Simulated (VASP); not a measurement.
## Ga: electronic free energy of the static lattice less the lowest against volume, fitted and tested on a withheld row

System: Ga, 4 Ga in the cell, space group Cmce. From the study “Ga with r2SCAN: from relaxation to properties”.

Method: r2SCAN; plane waves and PAW (Ga_d) (VASP 6.6.1). Settings shared by all rows: PAW datasets (Ga_d), PAW release PBE 64, 5×5×4 k-mesh, ENCUT 400 eV, ISMEAR 1, SIGMA 0.2 eV. Spin-orbit coupling is left out; it would split some degenerate bands. The k-sampling is coarse for a metal, so the Fermi level, pressures and the shape of the cell carry errors. All values are for a static lattice at zero temperature.

Each row is one run; the cell is scaled evenly and the fractional positions agree within 0.0002.

The table, with one value held back:

| volume (Å³/atom) | electronic free energy of the static lattice less the lowest (meV/atom) |
| --- | --- |
| 17.853 | 19.78 |
| 18.233 | 9.13 |
| 18.613 | 2.70 |
| 18.993 | 0.00 |
| 19.373 | 0.30 |
| 19.753 | 3.25 |
| 20.133 | ? |

**Question.** What electronic free energy of the static lattice less the lowest should the row at volume = 20.133 Å³/atom hold? Fit a suitable law to the other rows.

**Law.** Energy against volume follows the Birch–Murnaghan form, which is a polynomial in the Eulerian strain: third order, a cubic in t = (V/18.993)^(−2/3) − 1. In symbols, E = c0 + c1 t + c2 t² + c3 t³, with electronic free energy of the static lattice less the lowest in meV/atom.

**Fit.** Least squares on 6 rows gives c0 = -0.02375, c1 = 84.1419, c2 = 8545.9 and c3 = 14632.9.

| volume (Å³/atom) | t | computed | fit | computed − fit |
| --- | --- | --- | --- | --- |
| 17.853 | 0.042129 | 19.78 | 19.783 | -0.003 |
| 18.233 | 0.027599 | 9.13 | 9.115 | 0.015 |
| 18.613 | 0.013565 | 2.70 | 2.727 | -0.027 |
| 18.993 | 0 | 0.00 | -0.024 | 0.024 |
| 19.373 | -0.01312 | 0.30 | 0.310 | -0.010 |
| 19.753 | -0.025817 | 3.25 | 3.248 | 0.002 |

The slope vanishes at t = -0.004987, so the minimum lies at V = 18.993 × (1 + t)^(−3/2) = 19.14 Å³/atom. There B = V d²E/dV² = (4/9)(1 + t)² (d²E/dt²) / V = 61.4 GPa.

Shape and fractional positions are held, so this modulus can lie above that of a cell free to relax.

**Prediction.** At volume = 20.133 Å³/atom, t = -0.038114, so the law predicts 8.374 meV/atom. The computed value is 8.56 meV/atom, 0.186 above the prediction. The row lies beyond the fitted rows, so this is an extrapolation. The miss is 11 times the rms residual of the fit, 0.016.

Measured cost of this study's runs, whether or not they are used above (VASP, SCF, r2SCAN, Ga, 4 atoms, k-mesh 5×5×4, cutoff 400 eV): 7 runs, 29 to 34 s each, on 4 MPI ranks of AMD EPYC 9R45 (Zen 5), shared host.

[Hosts, paths, dates, database ids (printed as entryN), source tags and the programs' standing remarks are cut or masked in the printed files.]

[A measured line is paired with the nearest computed mode of its activity, which favours agreement.]

[In band tables of VASP the shares of atoms and orbitals are scaled to a sum of 1 inside the atoms' spheres.]
